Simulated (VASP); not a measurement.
# CdAu (P-6m2) in VASP: single point with PBEsol

Aim: the single point of CdAu with PBEsol.

Everything below comes from runs of VASP 6.6.1. Logs are shortened: lines on timing, memory, paths and dates and some standing lists are left out, and cuts for length are marked.

### Step 1. The cell of the first run

The structure is hexagonal, space group P-6m2 (No. 187). The conventional cell has a = 3.029 Å, b = 3.029 Å, c = 4.602 Å, α = 90.00°, β = 90.00°, γ = 120.00°. Within 3.8 Å of Cd (site symmetry -6m2) lie 6 Au at 2.89 Å and 6 Cd at 3.03 Å. Within 3.8 Å of Au (site symmetry -6m2) lie 6 Cd at 2.89 Å and 6 Au at 3.03 Å.

### Step 2. Single point, PBEsol

Contents of INCAR:

```
PREC     = Accurate       # precision mode
ENCUT    = 630            # plane-wave cutoff, eV
EDIFF    = 1E-6           # SCF threshold, eV
ISMEAR   = 0              # smearing method
SIGMA    = 0.15           # smearing width, eV
LREAL    = False          # projectors in reciprocal space
LASPH    = True           # aspherical terms in the spheres
NELM     = 120            # most SCF steps
ALGO     = Normal         # electronic algorithm
ISIF     = 2              # what is computed and relaxed
LWAVE    = False          # write WAVECAR
LCHARG   = True           # write CHGCAR
GGA      = PS             # functional
LELF     = True           # ELF
LVHAR    = True         
NBANDS   = 26             # bands
GGA_COMPAT= False
```

Contents of KPOINTS:

```
regular mesh
0
Gamma
  18 18 10
```

Contents of POSCAR:

```
CdAu
1.0
    3.0288123484      0.0000000000      0.0000000000
   -1.5144061742      2.6230284370      0.0000000000
    0.0000000000      0.0000000000      4.6015363125
Cd Au
1 1
Direct
    0.0000000000      0.0000000000      0.0000000000
    0.3333333333      0.6666666667      0.5000000000
```

Potentials or basis: VASP PAW PBE potentials, release 64 (Cd_sv_GW, Au_sv_GW).

Command:

```console
cat potpaw_PBE.64/Cd_sv_GW/POTCAR potpaw_PBE.64/Au_sv_GW/POTCAR > POTCAR
mpirun -np 1 vasp_std > vasp.out
```

OUTCAR:

```text
PREC = Accurate
   ENCUT = 630
   EDIFF = 1E-6
   ISMEAR = 0
   LREAL = False
   LASPH = True
   NELM = 120
   ISIF = 2
   GGA = PS

 ion  position               nearest neighbor table
   1  0.000  0.000  0.000-   2 2.89   2 2.89   2 2.89   2 2.89   2 2.89   2 2.89
   2  0.333  0.667  0.500-   1 2.89   1 2.89   1 2.89   1 2.89   1 2.89   1 2.89

  LATTYP: Found a hexagonal cell.
 ALAT       =     3.0288123484
 C/A-ratio  =     1.5192543424

  Lattice vectors:

 A1 = (   3.0288123484,   0.0000000000,   0.0000000000)
 A2 = (  -1.5144061742,   2.6230284370,   0.0000000000)
 A3 = (   0.0000000000,   0.0000000000,   4.6015363125)

Analysis of symmetry for initial positions (statically):
=====================================================================
 Subroutine PRICEL returns:
 Original cell was already a primitive cell.

 Routine SETGRP: Setting up the symmetry group for a
 hexagonal supercell.

 Subroutine GETGRP returns: Found 12 space group operations
 (whereof 12 operations were pure point group operations)
 out of a pool of 24 trial point group operations.

The static configuration has the point symmetry D_3h.

Analysis of symmetry for dynamics (positions and initial velocities):
=====================================================================
 Subroutine PRICEL returns:
 Original cell was already a primitive cell.

 Routine SETGRP: Setting up the symmetry group for a
 hexagonal supercell.

 Subroutine GETGRP returns: Found 12 space group operations
 (whereof 12 operations were pure point group operations)
 out of a pool of 24 trial point group operations.

The dynamic configuration has the point symmetry D_3h.

 Subroutine INISYM returns: Found 12 space group operations
 (whereof 12 operations are pure point group operations),
 and found     1 'primitive' translations

----------------------------------------------------------------------------------------

                                     Primitive cell

  volume of cell :      36.5576

  direct lattice vectors                    reciprocal lattice vectors
     3.028812348  0.000000000  0.000000000     0.330162415  0.190619359  0.000000000
    -1.514406174  2.623028437  0.000000000     0.000000000  0.381238719  0.000000000
     0.000000000  0.000000000  4.601536313     0.000000000  0.000000000  0.217318724

  length of vectors
     3.028812348  3.028812348  4.601536313     0.381238719  0.381238719  0.217318724

  position of ions in fractional coordinates (direct lattice)
     0.000000000  0.000000000  0.000000000
     0.333333333  0.666666667  0.500000000

  ion indices of the primitive-cell ions
   primitive index   ion index
                 1           1
                 2           2

----------------------------------------------------------------------------------------

 KPOINTS: regular mesh

Automatic generation of k-mesh.
 Grid dimensions read from file:
 generate k-points for:   18   18   10

 Generating k-lattice:

  Cartesian coordinates                     Fractional coordinates (reciprocal lattice)
     0.018342356  0.010589964  0.000000000     0.055555556  0.000000000  0.000000000
     0.000000000  0.021179929  0.000000000     0.000000000  0.055555556  0.000000000
     0.000000000  0.000000000  0.021731872     0.000000000  0.000000000  0.100000000

  Length of vectors
     0.021179929  0.021179929  0.021731872

  Shift w.r.t. Gamma in fractional coordinates (k-lattice)
     0.000000000  0.000000000  0.000000000

 Subroutine IBZKPT returns following result:
 ===========================================

 Found    222 irreducible k-points:

 Following reciprocal coordinates:
            Coordinates               Weight
  0.000000  0.000000  0.000000      1.000000
  0.055556  0.000000  0.000000      6.000000
  0.111111  0.000000  0.000000      6.000000
  0.166667  0.000000  0.000000      6.000000
  0.222222  0.000000  0.000000      6.000000
  0.277778  0.000000  0.000000      6.000000
[... 16 lines left out ...]
  0.333333  0.111111  0.000000     12.000000
  0.388889  0.111111  0.000000     12.000000
 [... further k-points ...]
   k-points           NKPTS =    222   k-points in BZ     NKDIM =    222   number of bands    NBANDS=     26
   number of dos      NEDOS =    301   number of ions     NIONS =      2
   total plane-waves  NPLWV =  31360
   dimension x,y,z NGX =    28 NGY =   28 NGZ =   40
   dimension x,y,z NGXF=    56 NGYF=   56 NGZF=   80
   ions per type =               1   1
   NGX,Y,Z   is equivalent  to a cutoff of  15.37, 15.37, 14.45 a.u.
   NGXF,Y,Z  is equivalent  to a cutoff of  30.74, 30.74, 28.90 a.u.
 SYSTEM =  unknown system
   PREC   = accura    normal or accurate (medium, high low for compatibility)
   ISTART =      0    job   : 0-new  1-cont  2-samecut
   ICHARG =      2    charge: 1-file 2-atom 10-const
   ISPIN  =      1    spin polarized calculation?
   LNONCOLLINEAR =      F non collinear calculations
   LSORBIT =      F    spin-orbit coupling
   LASPH  =      T    aspherical Exc in radial PAW
   ENCUT  =  630.0 eV  46.30 Ry    6.80 a.u.   6.20  6.20  9.42*2*pi/ulx,y,z
   NELM   =    120;   NELMIN=  2; NELMDL= -5     # of ELM steps
   EDIFF  = 0.1E-05   stopping-criterion for ELM
   LREAL  =      F    real-space projection
   EDIFFG = 0.1E-04   stopping-criterion for IOM
   NSW    =      0    number of steps for IOM
   IBRION =     -1    ionic relax: 0-MD 1-quasi-New 2-CG
   NFREE  =      0    steps in history (QN), initial steepest desc. (CG)
   ISIF   =      2    stress and relaxation
   ISYM   =      2    0-nonsym 1-usesym 2-fastsym
   POTIM  = 0.5000    time-step for ionic-motion
   TEBEG  =    0.0;   TEEND  =   0.0 temperature during run
   PSTRESS=    0.0 pullay stress
   NELECT =      39.0000    total number of electrons
   NUPDOWN=      -1.0000    fix difference up-down
   EMIN   =  10.00;   EMAX   =-10.00  energy-range for DOS
   EFERMI =   0.00;   METHOD = LEGACY
   ISMEAR =     0;   SIGMA  =   0.15  broadening in eV -4-tet -1-fermi 0-gaus
   EFERMI_NEDOS =   21; number of points for ismear=-14 and -15
   IALGO  =     38    algorithm
   IMIX   =      4    mixing-type and parameters
     AMIX     =   0.40;   BMIX     =  1.00
     AMIX_MAG =   1.60;   BMIX_MAG =  1.00
  volume/ion in A,a.u.               =      18.28       123.35
  Fermi-wavevector in a.u.,A,eV,Ry     =   1.672773  3.161082 38.071399  2.798169
  Thomas-Fermi vector in A             =   2.757861
   LORBIT       =      0    0 simple, 1 ext, 2 COOP (PROOUT), +10 PAW based schemes
   GGA     = PS    functional components
   LHFCALC =     F    Hartree Fock is set to
   AEXX    =    0.0000 exact exchange contribution
   IVDW    =     0    specifies the selected vdW correction
   LEPSILON=     F    determine dielectric tensor
   LRPA    =     F    only Hartree local field effects (RPA)
 non-spin polarized calculation
 Gauss-broadening in eV      SIGMA  =   0.15
  energy-cutoff  :      630.00
  volume of cell :       36.56
 maximum number of plane-waves:      1336
 NGX is ok and might be reduce to    28
   NGX = 13   NGY = 13   NGZ = 19

 number of electron      39.0000006 magnetization

 Free energy of the ion-electron system (eV)
  ---------------------------------------------------
  ext. energy  EPLUGINS =         0.00000000
  ---------------------------------------------------
  free energy    TOTEN  =        -4.83633278 eV

  energy without entropy =       -4.82727775  energy(sigma->0) =       -4.83180526

 E-fermi :   7.8856     XC(G=0): -12.7535

 val. band max:        7.8852622407   @ k =   0.3889   0.0556   0.3000
 cond. band min:       7.8987589613   @ k =   0.3889   0.2222   0.4000
 fundamental gap:      0.0134967206
 Fermi energy:         7.8856481788

 k-point     1 :       0.0000    0.0000    0.0000
  band No.  band energies     occupation
      1     -98.0220      2.00000
      2     -94.8960      2.00000
      3     -55.9654      2.00000
      4     -55.9654      2.00000
      5     -55.9394      2.00000
      6     -49.3617      2.00000
[... 18 lines left out ...]
     25      23.4256      0.00000
     26      24.6417      0.00000

 k-point     2 :       0.0556    0.0000    0.0000
  band No.  band energies     occupation
      1     -98.0219      2.00000
      2     -94.8959      2.00000
      3     -55.9667      2.00000
      4     -55.9657      2.00000
      5     -55.9393      2.00000
      6     -49.3615      2.00000
[... 18 lines left out ...]
     25      23.7405      0.00000
     26      24.4700      0.00000

 k-point     3 :       0.1111    0.0000    0.0000
  band No.  band energies     occupation
      1     -98.0216      2.00000
      2     -94.8956      2.00000
      3     -55.9704      2.00000
      4     -55.9667      2.00000
      5     -55.9389      2.00000
      6     -49.3606      2.00000
[... 18 lines left out ...]
     25      24.2322      0.00000
     26      24.4089      0.00000

 k-point     4 :       0.1667    0.0000    0.0000
  band No.  band energies     occupation
      1     -98.0211      2.00000
      2     -94.8952      2.00000
      3     -55.9761      2.00000
      4     -55.9682      2.00000
      5     -55.9382      2.00000
      6     -49.3593      2.00000
[... 18 lines left out ...]
     25      23.3776      0.00000
     26      24.4146      0.00000

 k-point     5 :       0.2222    0.0000    0.0000
  band No.  band energies     occupation
      1     -98.0205      2.00000
      2     -94.8947      2.00000
      3     -55.9830      2.00000
      4     -55.9700      2.00000
      5     -55.9374      2.00000
      6     -49.3578      2.00000
[... 18 lines left out ...]
     25      22.1356      0.00000
     26      23.3377      0.00000

 k-point     6 :       0.2778    0.0000    0.0000
  band No.  band energies     occupation
      1     -98.0199      2.00000
      2     -94.8941      2.00000
      3     -55.9905      2.00000
      4     -55.9719      2.00000
      5     -55.9365      2.00000
      6     -49.3561      2.00000
[... 427 lines left out ...]
 k-point    21 :       0.2222    0.1111    0.0000
  band No.  band energies     occupation
      1     -98.0197      2.00000
      2     -94.8940      2.00000
      3     -55.9913      2.00000
      4     -55.9740      2.00000
      5     -55.9362      2.00000
      6     -49.3556      2.00000
[... 18 lines left out ...]
     25      20.9102      0.00000
     26      22.4307      0.00000

 k-point    22 :       0.2778    0.1111    0.0000
  band No.  band energies     occupation
      1     -98.0191      2.00000
      2     -94.8935      2.00000
      3     -55.9973      2.00000
      4     -55.9762      2.00000
      5     -55.9355      2.00000
      6     -49.3541      2.00000
[... 18 lines left out ...]
     25      19.7835      0.00000
     26      21.7774      0.00000

 k-point    23 :       0.3333    0.1111    0.0000
  band No.  band energies     occupation
      1     -98.0187      2.00000
      2     -94.8931      2.00000
      3     -56.0022      2.00000
      4     -55.9781      2.00000
      5     -55.9348      2.00000
      6     -49.3529      2.00000
[... 18 lines left out ...]
     25      18.6792      0.00000
     26      21.4098      0.00000

 k-point    24 :       0.3889    0.1111    0.0000
  band No.  band energies     occupation
      1     -98.0184      2.00000
      2     -94.8928      2.00000
      3     -56.0055      2.00000
      4     -55.9793      2.00000
      5     -55.9344      2.00000
      6     -49.3521      2.00000
[... 18 lines left out ...]
     25      17.7457      0.00000
     26      21.0080      0.00000

 [... further k-points ...]

------------------------ aborting loop because EDIFF is reached ----------------------------------------

  FORCE on cell =-STRESS in cart. coord.  units (eV):
  Direction    XX          YY          ZZ          XY          YZ          ZX
  --------------------------------------------------------------------------------------
  -------------------------------------------------------------------------------------
  Total       -0.0394342     -0.0394342     -0.0755911      0.0000000      0.0000000     -0.0000000
  in kB       -1.7282448     -1.7282448     -3.3128615      0.0000000      0.0000000     -0.0000000
  external PRESSURE =      -2.2564504 kB  Pullay stress =       0.0000000 kB

 VOLUME and BASIS-vectors are now :
 -----------------------------------------------------------------------------
  energy-cutoff  :      630.00
  volume of cell :       36.56
      direct lattice vectors                 reciprocal lattice vectors
     3.028812348  0.000000000  0.000000000     0.330162415  0.190619359  0.000000000
    -1.514406174  2.623028437  0.000000000     0.000000000  0.381238719  0.000000000
     0.000000000  0.000000000  4.601536313     0.000000000  0.000000000  0.217318724

 POSITION                                       TOTAL-FORCE (eV/Angst)
 -----------------------------------------------------------------------------------
      0.00000      0.00000      0.00000        -0.000000      0.000000      0.000000
     -0.00000      1.74869      2.30077         0.000000     -0.000000      0.000000
 -----------------------------------------------------------------------------------
    total drift:                                0.000001     -0.000000     -0.000000

  FREE ENERGIE OF THE ION-ELECTRON SYSTEM (eV)
  ---------------------------------------------------
  free  energy   TOTEN  =        -4.8363327774 eV

  energy  without entropy=       -4.8272777508  energy(sigma->0) =       -4.83180526
```

Run time: 2.5 min. Hardware: 1 thread of Intel Xeon Platinum 8559C (Emerald Rapids), shared host; peak memory 0.45 GiB.

What came out:

```yaml
Free_energy: -4.8363 eV
Pressure: -0.2 GPa
Band_gap_on_the_k_mesh: zero (an odd number of electrons rules out a gap without spin polarisation)
```

Stress tensor (GPa, compression positive):
```
-0.17  0.00  0.00
 0.00 -0.17  0.00
 0.00  0.00 -0.33
```

Caveat: the PAW data sets were made with another functional, which shifts forces and pressure a little; spin-orbit coupling is left out, which moves the levels of the heavy elements.
